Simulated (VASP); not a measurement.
# BiPt (P6_3/mmc) in VASP: further runs

The runs below take BiPt through relaxation of shape and atoms at fixed volume, relaxation of cell and atoms, with r2SCAN.

All numbers are computed with VASP 6.6.1; they aren't measurements. Logs are shortened: lines on timing, memory, paths and dates and some standing lists are left out, and cuts for length are marked.

### Step 1. The cell of the first run

It takes space group P6_3/mmc (No. 194, hexagonal). The conventional cell has a = 4.336 Å, b = 4.336 Å, c = 5.483 Å, α = 90.00°, β = 90.00°, γ = 120.00°. Within 3.8 Å of Bi (site symmetry -6m2) lie 6 Pt at 2.85 Å and 6 Bi at 3.71 Å. Within 3.6 Å of Pt (site symmetry -3m) lie 2 Pt at 2.74 Å and 6 Bi at 2.85 Å.

### Step 2. Relaxation of shape and atoms at fixed volume, r2SCAN (volume scaled by 0.97)

File POSCAR:

```
BiPt
1.0
    4.3358973177      0.0000000000      0.0000000000
   -2.1679486589      3.7549972253      0.0000000000
    0.0000000000      0.0000000000      5.4827415808
Bi Pt
2 2
Direct
    0.3333333333      0.6666666667      0.2500000000
    0.6666666667      0.3333333333      0.7500000000
    0.0000000000      0.0000000000      0.0000000000
    0.0000000000      0.0000000000      0.5000000000
```

File INCAR.step1:

```
SYSTEM = BiPt
ALGO = Normal
EDIFF = 1E-5
EDIFFG = -0.005
ENCUT = 550
GGA = PE
GGA_COMPAT = .False.
IBRION = 2
ISIF = 3
ISMEAR = 0
KPAR = 4
LASPH = .True.
LCHARG = .False.
LREAL = .False.
LWAVE = .True.
NELM = 120
NELMIN = 4
NSW = 100
PREC = Accurate
SIGMA = 0.1
```

File INCAR.step2:

```
SYSTEM = BiPt
ALGO = Normal
EDIFF = 1E-7
EDIFFG = -0.01
ENCUT = 550
GGA_COMPAT = .False.
IBRION = 2
ISIF = 4
ISMEAR = 0
ISTART = 1
KPAR = 4
LASPH = .True.
LCHARG = .False.
LMIXTAU = .True.
LREAL = .False.
LWAVE = .False.
METAGGA = R2SCAN
NELM = 120
NELMIN = 4
NSW = 50
PREC = Accurate
SIGMA = 0.1
```

File KPOINTS:

```
k-points
0
Gamma
  12 12 8
  0 0 0
```

Potentials or basis: VASP PAW PBE potentials, release 64 (Bi_d, Pt).

On the command line:

```bash
$ cat potpaw_PBE.64/Bi_d/POTCAR potpaw_PBE.64/Pt/POTCAR > POTCAR
$ cp INCAR.step1 INCAR
$ mpirun -np 4 vasp_std > vasp.out
$ cp INCAR.step2 INCAR
$ mpirun -np 4 vasp_std > vasp.out
```

OUTCAR:

```text
SYSTEM = BiPt
   EDIFF = 1E-7
   EDIFFG = -0.01
   ENCUT = 550
   IBRION = 2
   ISIF = 4
   ISMEAR = 0
   ISTART = 1
   LASPH = .True.
   LREAL = .False.
   METAGGA = R2SCAN
   NELM = 120
   NELMIN = 4
   NSW = 50
   PREC = Accurate

 ion  position               nearest neighbor table
   1  0.333  0.667  0.250-   3 2.85   4 2.85   3 2.85   4 2.85   3 2.85   4 2.85   2 3.71   2 3.71
                             2 3.71   2 3.71   2 3.71   2 3.71
   2  0.667  0.333  0.750-   3 2.85   4 2.85   3 2.85   4 2.85   3 2.85   4 2.85   1 3.71   1 3.71
                             1 3.71   1 3.71   1 3.71   1 3.71
   3  0.000  0.000  0.000-   4 2.74   4 2.74   1 2.85   2 2.85   1 2.85   2 2.85   2 2.85   1 2.85

   4  0.000  0.000  0.500-   3 2.74   3 2.74   1 2.85   2 2.85   1 2.85   2 2.85   2 2.85   1 2.85

  LATTYP: Found a hexagonal cell.
 ALAT       =     4.3358973177
 C/A-ratio  =     1.2644998668

  Lattice vectors:

 A1 = (   4.3358973177,   0.0000000000,   0.0000000000)
 A2 = (  -2.1679486589,   3.7549972253,   0.0000000000)
 A3 = (   0.0000000000,   0.0000000000,   5.4827415808)

Analysis of symmetry for initial positions (statically):
=====================================================================
 Subroutine PRICEL returns:
 Original cell was already a primitive cell.

 Routine SETGRP: Setting up the symmetry group for a
 hexagonal supercell.

 Subroutine GETGRP returns: Found 24 space group operations
 (whereof 12 operations were pure point group operations)
 out of a pool of 24 trial point group operations.

The static configuration has the point symmetry D_3d.
 The point group associated with its full space group is D_6h.

Analysis of symmetry for dynamics (positions and initial velocities):
=====================================================================
 Subroutine PRICEL returns:
 Original cell was already a primitive cell.

 Routine SETGRP: Setting up the symmetry group for a
 hexagonal supercell.

 Subroutine GETGRP returns: Found 24 space group operations
 (whereof 12 operations were pure point group operations)
 out of a pool of 24 trial point group operations.

The dynamic configuration has the point symmetry D_3d.
 The point group associated with its full space group is D_6h.

 Subroutine INISYM returns: Found 24 space group operations
 (whereof 12 operations are pure point group operations),
 and found     1 'primitive' translations

----------------------------------------------------------------------------------------

                                     Primitive cell

  volume of cell :      89.2661

  direct lattice vectors                    reciprocal lattice vectors
     4.335897318  0.000000000  0.000000000     0.230632768  0.133155891  0.000000000
    -2.167948659  3.754997225  0.000000000     0.000000000  0.266311781  0.000000000
     0.000000000  0.000000000  5.482741581     0.000000000  0.000000000  0.182390504

  length of vectors
     4.335897318  4.335897318  5.482741581     0.266311781  0.266311781  0.182390504

  position of ions in fractional coordinates (direct lattice)
     0.333333333  0.666666667  0.250000000
     0.666666667  0.333333333  0.750000000
     0.000000000  0.000000000  0.000000000
     0.000000000  0.000000000  0.500000000

  ion indices of the primitive-cell ions
   primitive index   ion index
                 1           1
                 2           2
                 3           3
                 4           4

----------------------------------------------------------------------------------------

 KPOINTS: k-points

Automatic generation of k-mesh.
 Grid dimensions read from file:
 generate k-points for:   12   12    8
[... 64 lines left out ...]
   EDIFF  = 0.1E-06   stopping-criterion for ELM
   LREAL  =      F    real-space projection
   EDIFFG = -.1E-01   stopping-criterion for IOM
   NSW    =     50    number of steps for IOM
   IBRION =      2    ionic relax: 0-MD 1-quasi-New 2-CG
   NFREE  =      1    steps in history (QN), initial steepest desc. (CG)
   ISIF   =      4    stress and relaxation
[... 44 lines left out ...]
  -------------------------------------------------------------------------------------
  Total        2.2663092      2.2663092      2.5445556     -0.0000000     -0.0000000     -0.0000000
  in kB       40.6764787     40.6764787     45.6705388     -0.0000000     -0.0000000     -0.0000000
  external PRESSURE =      42.3411654 kB  Pullay stress =       0.0000000 kB

 VOLUME and BASIS-vectors are now :
 -----------------------------------------------------------------------------
  energy-cutoff  :      550.00
  volume of cell :       89.27
      direct lattice vectors                 reciprocal lattice vectors
     4.335897318  0.000000000  0.000000000     0.230632768  0.133155891  0.000000000
    -2.167948659  3.754997225  0.000000000     0.000000000  0.266311781  0.000000000
     0.000000000  0.000000000  5.482741581     0.000000000  0.000000000  0.182390504

 POSITION                                       TOTAL-FORCE (eV/Angst)
 -----------------------------------------------------------------------------------
     -0.00000      2.50333      1.37069         0.000000      0.000000      0.000000
      2.16795      1.25167      4.11206        -0.000000     -0.000000      0.000000
      0.00000      0.00000      0.00000         0.000000      0.000000      0.000000
      0.00000      0.00000      2.74137         0.000000      0.000000      0.000000
 -----------------------------------------------------------------------------------
    total drift:                               -0.000000      0.000000      0.000000

  FREE ENERGIE OF THE ION-ELECTRON SYSTEM (eV)
  ---------------------------------------------------
  free  energy   TOTEN  =      -221.0796308294 eV

  energy  without entropy=     -221.0724526098  energy(sigma->0) =     -221.07604172

--------------------------------------- Ionic step        2  -------------------------------------------

 number of electron      49.9999990 magnetization

 Free energy of the ion-electron system (eV)
  ---------------------------------------------------
  ext. energy  EPLUGINS =         0.00000000
  ---------------------------------------------------
  free energy    TOTEN  =      -221.07997475 eV

  energy without entropy =     -221.07270467  energy(sigma->0) =     -221.07633971

 E-fermi :   9.3107     XC(G=0): -12.3340

 val. band max:        9.3048934754   @ k =   0.2500   0.0000   0.2500
 cond. band min:       9.3532388932   @ k =   0.3333   0.2500   0.1250
 fundamental gap:      0.0483454178
 Fermi energy:         9.3106870481

 k-point     1 :       0.0000    0.0000    0.0000
  band No.  band energies     occupation
      1     -14.4909      2.00000
      2     -14.4909      2.00000
      3     -14.4413      2.00000
      4     -14.4413      2.00000
      5     -14.4403      2.00000
      6     -14.4308      2.00000
[... 781 lines left out ...]
     29      13.1413      0.00000
     30      13.9775      0.00000

 [... further k-points ...]
[... 5 lines left out ...]
  --------------------------------------------------------------------------------------
  -------------------------------------------------------------------------------------
  Total        2.3299997      2.3299997      2.3601318     -0.0000000     -0.0000000     -0.0000000
  in kB       41.8196189     41.8196189     42.3604399     -0.0000000     -0.0000000     -0.0000000
  external PRESSURE =      41.9998925 kB  Pullay stress =       0.0000000 kB

 VOLUME and BASIS-vectors are now :
 -----------------------------------------------------------------------------
  energy-cutoff  :      550.00
  volume of cell :       89.27
      direct lattice vectors                 reciprocal lattice vectors
     4.331052546 -0.000000000 -0.000000000     0.230890757  0.133304841  0.000000000
    -2.165526273  3.750801530  0.000000000     0.000000000  0.266609681  0.000000000
    -0.000000000 -0.000000000  5.495014574     0.000000000  0.000000000  0.181983139

 POSITION                                       TOTAL-FORCE (eV/Angst)
 -----------------------------------------------------------------------------------
     -0.00000      2.50053      1.37375        -0.000000     -0.000000     -0.000000
      2.16553      1.25027      4.12126         0.000000      0.000000     -0.000000
      0.00000      0.00000     -0.00000         0.000000      0.000000      0.000000
     -0.00000     -0.00000      2.74751         0.000000      0.000000      0.000000
 -----------------------------------------------------------------------------------
    total drift:                               -0.000000      0.000000      0.000000

  FREE ENERGIE OF THE ION-ELECTRON SYSTEM (eV)
  ---------------------------------------------------
  free  energy   TOTEN  =      -221.0799747490 eV

  energy  without entropy=     -221.0727046657  energy(sigma->0) =     -221.07633971

 reached required accuracy - stopping structural energy minimisation
```

It took 6.4 min on 4 MPI ranks of Intel Xeon 6975P-C (Granite Rapids), shared host; peak memory 0.41 GiB.

What came out:

```
Free energy               : -221.0800 eV
Energy gained by relaxing : 0.1 meV/atom
Ionic steps               : 2
Pressure after relaxing   : 4.2 GPa
Band gap on the k mesh    : zero (band 25 reaches 11.84 eV, above the bottom of band 26 at 7.65 eV)
```

The path:
| step | energy change (eV) | largest force (eV/Å) | pressure (GPa) | volume (Å³) |
| --- | --- | --- | --- | --- |
| 1 | 0.0000 | 0.0000 | 4.23 | 89.27 |
| 2 | -0.0003 | 0.0000 | 4.20 | 89.27 |

Final structure:
```xyz
4
Lattice="4.3311 0.0000 0.0000 -2.1655 3.7508 0.0000 0.0000 0.0000 5.4950" Properties=species:S:1:pos:R:3 pbc="T T T"
Bi    0.0000    2.5005    1.3738
Bi    2.1655    1.2503    4.1213
Pt    0.0000    0.0000    0.0000
Pt    0.0000    0.0000    2.7475
```

Levels at points of the mesh, in eV from the Fermi level:
| k point | band 21 | band 22 | band 23 | band 24 | band 25 | band 26 | band 27 | band 28 | band 29 | band 30 |
| --- | --- | --- | --- | --- | --- | --- | --- | --- | --- | --- |
| (0.00, 0.00, 0.00) | -1.85 | -1.85 | 0.22 | 0.22 | 1.10 | 2.07 | 2.52 | 2.96 | 3.65 | 3.65 |
| (0.50, 0.00, 0.00) | -2.76 | -2.73 | -2.49 | -1.97 | -1.82 | -1.42 | 2.30 | 4.53 | 4.54 | 4.75 |
| (0.00, 0.00, 0.50) | -3.35 | -3.35 | -1.67 | -1.67 | 2.53 | 2.53 | 2.53 | 2.53 | 5.03 | 5.03 |
| (0.50, 0.00, 0.50) | -3.07 | -3.07 | -2.90 | -2.90 | 0.66 | 0.66 | 1.34 | 1.34 | 4.72 | 4.72 |

Caveat: the cell differs from its parent crystal (volume scaled by 0.97); the PAW data sets were made with another functional, which shifts forces and pressure a little; spin-orbit coupling is left out, which moves the levels of the heavy elements.

### Step 3. Relaxation of cell and atoms, r2SCAN

This run uses another cell than the first one, of 22.13 Å³/atom, 0.992 times its volume.

File POSCAR:

```
BiPt
1.0
    4.3150001657      0.0000000000      0.0000000000
   -2.1575000829      3.7368997608      0.0000000000
    0.0000000000      0.0000000000      5.4900000000
Bi Pt
2 2
Direct
    0.3333333333      0.6666666667      0.2500000000
    0.6666666667      0.3333333333      0.7500000000
    0.0000000000      0.0000000000      0.0000000000
    0.0000000000      0.0000000000      0.5000000000
```

File INCAR.step1:

```
ALGO = Normal
EDIFF = 1E-5
EDIFFG = -0.005
ENCUT = 550
GGA = PE
GGA_COMPAT = False
IBRION = 2
ISIF = 3
ISMEAR = 0
KPAR = 4
LASPH = True
LCHARG = False
LREAL = False
LWAVE = True
NELM = 120
NELMIN = 4
NSW = 100
PREC = Accurate
SIGMA = 0.1
```

File INCAR.step2:

```
ALGO = Normal
EDIFF = 1E-7
EDIFFG = -0.005
ENCUT = 550
GGA_COMPAT = False
IBRION = 2
ISIF = 3
ISMEAR = 0
ISTART = 1
KPAR = 4
LASPH = True
LCHARG = False
LMIXTAU = True
LREAL = False
LWAVE = False
METAGGA = R2SCAN
NELM = 120
NELMIN = 4
NSW = 100
PREC = Accurate
SIGMA = 0.1
```

File KPOINTS:

```
k-points
0
Gamma
  12 12 8
```

Potentials or basis: VASP PAW PBE potentials, release 64 (Bi_d, Pt).

On the command line:

```bash
$ cat potpaw_PBE.64/Bi_d/POTCAR potpaw_PBE.64/Pt/POTCAR > POTCAR
$ cp INCAR.step1 INCAR
$ mpirun -np 4 vasp_std > vasp.out
$ cp INCAR.step2 INCAR
$ mpirun -np 4 vasp_std > vasp.out
```

Run time: 25 min. Hardware: 4 MPI ranks of AMD EPYC 9R45 (Zen 5), shared host; peak memory 0.41 GiB.

It converged, with:

```
Free energy                            : -221.1166 eV
Relaxed volume                         : 23.05 Å³/atom
Relaxed cell                           : a = 4.383 Å, b = 4.383 Å, c = 5.542 Å, α = 90.00°, β = 90.00°, γ = 120.00°
Space group after relaxing (to 0.05 Å) : P6_3/mmc (No. 194)
Energy gained by relaxing              : 14.8 meV/atom
Ionic steps                            : 6
Pressure after relaxing                : 0.0 GPa
Band gap on the k mesh                 : zero (band 25 reaches 11.26 eV, above the bottom of band 26 at 7.24 eV)
```

The path:
| step | energy change (eV) | largest force (eV/Å) | pressure (GPa) | volume (Å³) |
| --- | --- | --- | --- | --- |
| 1 | 0.0000 | 0.0000 | 5.37 | 88.52 |
| 2 | 0.0791 | 0.0000 | -6.63 | 98.38 |
| 3 | -0.0584 | 0.0000 | -0.09 | 92.23 |
| 4 | -0.0584 | 0.0000 | 0.01 | 92.15 |
| 5 | -0.0590 | 0.0000 | 0.02 | 92.18 |
| 6 | -0.0591 | 0.0000 | 0.02 | 92.19 |

Final structure:
```cif
data_structure
_symmetry_space_group_name_H-M 'P 1'
_symmetry_Int_Tables_number 1
_cell_length_a 4.3827
_cell_length_b 4.3827
_cell_length_c 5.5417
_cell_angle_alpha 90.000
_cell_angle_beta 90.000
_cell_angle_gamma 120.000
_cell_volume 92.19
loop_
_atom_site_label
_atom_site_type_symbol
_atom_site_fract_x
_atom_site_fract_y
_atom_site_fract_z
_atom_site_occupancy
Bi1 Bi 0.33333 0.66667 0.25000 1
Bi2 Bi 0.66667 0.33333 0.75000 1
Pt1 Pt 0.00000 0.00000 0.00000 1
Pt2 Pt 0.00000 0.00000 0.50000 1
```

Levels at points of the mesh, in eV from the Fermi level:
| k point | band 22 | band 23 | band 24 | band 25 | band 26 | band 27 | band 28 | band 29 |
| --- | --- | --- | --- | --- | --- | --- | --- | --- |
| (0.00, 0.00, 0.00) | -1.75 | 0.22 | 0.22 | 1.06 | 1.80 | 2.53 | 2.87 | 3.50 |
| (0.50, 0.00, 0.00) | -2.59 | -2.39 | -1.86 | -1.73 | -1.47 | 2.23 | 4.46 | 4.47 |
| (0.00, 0.00, 0.50) | -3.20 | -1.70 | -1.70 | 2.44 | 2.44 | 2.44 | 2.44 | 4.82 |
| (0.50, 0.00, 0.50) | -2.93 | -2.78 | -2.78 | 0.66 | 0.66 | 1.24 | 1.24 | 4.62 |

Caveat: the PAW data sets were made with another functional, which shifts forces and pressure a little; spin-orbit coupling is left out, which moves the levels of the heavy elements. Zero-point motion and thermal expansion aren't in these numbers.

### Step 4. Relaxation of shape and atoms at fixed volume, r2SCAN (volume scaled by 1.03)

File POSCAR:

```
BiPt
1.0
    4.4235148091      0.0000000000      0.0000000000
   -2.2117574046      3.8308761987      0.0000000000
    0.0000000000      0.0000000000      5.5935338870
Bi Pt
2 2
Direct
    0.3333333333      0.6666666667      0.2500000000
    0.6666666667      0.3333333333      0.7500000000
    0.0000000000      0.0000000000      0.0000000000
    0.0000000000      0.0000000000      0.5000000000
```

File INCAR.step1:

```
SYSTEM = BiPt
  ALGO = Normal
  EDIFF = 1E-5
  EDIFFG = -0.005
  ENCUT = 550
  GGA = PE
  GGA_COMPAT = .False.
  IBRION = 2
  ISIF = 3
  ISMEAR = 0
  KPAR = 4
  LASPH = .True.
  LCHARG = .False.
  LREAL = .False.
  LWAVE = .True.
  NELM = 120
  NELMIN = 4
  NSW = 100
  PREC = Accurate
  SIGMA = 0.1
```

File INCAR.step2:

```
SYSTEM = BiPt
  ALGO = Normal
  EDIFF = 1E-7
  EDIFFG = -0.01
  ENCUT = 550
  GGA_COMPAT = .False.
  IBRION = 2
  ISIF = 4
  ISMEAR = 0
  ISTART = 1
  KPAR = 4
  LASPH = .True.
  LCHARG = .False.
  LMIXTAU = .True.
  LREAL = .False.
  LWAVE = .False.
  METAGGA = R2SCAN
  NELM = 120
  NELMIN = 4
  NSW = 50
  PREC = Accurate
  SIGMA = 0.1
```

File KPOINTS:

```
k-points
0
Gamma
  12 12 8
  0 0 0
```

On the command line:

```bash
$ cat potpaw_PBE.64/Bi_d/POTCAR potpaw_PBE.64/Pt/POTCAR > POTCAR
$ cp INCAR.step1 INCAR
$ mpirun -np 4 vasp_std > vasp.out
$ cp INCAR.step2 INCAR
$ mpirun -np 4 vasp_std > vasp.out
```

Wall time 9.4 min (4 MPI ranks of Intel Xeon 6975P-C (Granite Rapids), shared host); peak memory 0.45 GiB.

It converged, with:

| Property | Result |
| --- | --- |
| Free energy | -221.0941 eV |
| Energy gained by relaxing | 0.1 meV/atom |
| Ionic steps | 2 |
| Pressure after relaxing | -3.1 GPa |
| Band gap on the k mesh | zero (band 25 reaches 10.78 eV, above the bottom of band 26 at 6.89 eV) |

Stress tensor (GPa, compression positive):
```
-3.04  0.00  0.00
 0.00 -3.04  0.00
 0.00  0.00 -3.13
```

Step by step:
| step | energy change (eV) | largest force (eV/Å) | pressure (GPa) | volume (Å³) |
| --- | --- | --- | --- | --- |
| 1 | 0.0000 | 0.0000 | -3.09 | 94.79 |
| 2 | -0.0002 | 0.0000 | -3.07 | 94.79 |

Final structure:
```
Bi Pt
1.0
     4.42739    0.00000    0.00000
    -2.21370    3.83423    0.00000
     0.00000    0.00000    5.58374
Bi Pt
2 2
Direct
  0.33333 0.66667 0.25000
  0.66667 0.33333 0.75000
  0.00000 0.00000 0.00000
  0.00000 0.00000 0.50000
```

Levels at points of the mesh, in eV from the Fermi level:
```tsv
k point	band 23	band 24	band 25	band 26	band 27	band 28
(0.00, 0.00, 0.00)	0.22	0.22	1.03	1.58	2.53	2.80
(0.50, 0.00, 0.00)	-2.30	-1.78	-1.66	-1.50	2.16	4.39
(0.00, 0.00, 0.50)	-1.72	-1.72	2.37	2.37	2.37	2.37
(0.50, 0.00, 0.50)	-2.67	-2.67	0.66	0.66	1.16	1.16
```

Caveat: the cell differs from its parent crystal (volume scaled by 1.03); the PAW data sets were made with another functional, which shifts forces and pressure a little; spin-orbit coupling is left out, which moves the levels of the heavy elements.

### Step 5. Summary

| task | cell | gap on the mesh (eV) | pressure (GPa) |
| --- | --- | --- | --- |
| relaxation of shape and atoms at fixed volume | relaxed from a = 4.336, b = 4.336, c = 5.483 Å, angles 90.0, 90.0, 120.0°, 4 atoms | none | 4.2 |
| relaxation of cell and atoms | relaxed from a = 4.315, b = 4.315, c = 5.490 Å, angles 90.0, 90.0, 120.0°, 4 atoms | none | 0.0 |
| relaxation of shape and atoms at fixed volume | relaxed from a = 4.424, b = 4.424, c = 5.594 Å, angles 90.0, 90.0, 120.0°, 4 atoms | none | -3.1 |

Alike in all rows: level r2SCAN; potentials or basis VASP PAW PBE potentials, release 64 (Bi_d, Pt); no spin polarisation; k mesh 12 × 12 × 8; cutoff (eV) 550; smearing gaussian 0.1 eV.

Caveats: the PAW data sets were made with another functional, which shifts forces and pressure a little; spin-orbit coupling is left out, which moves the levels of the heavy elements.

Total energies depend on the potentials used, so only differences within one code and one set of settings carry meaning.
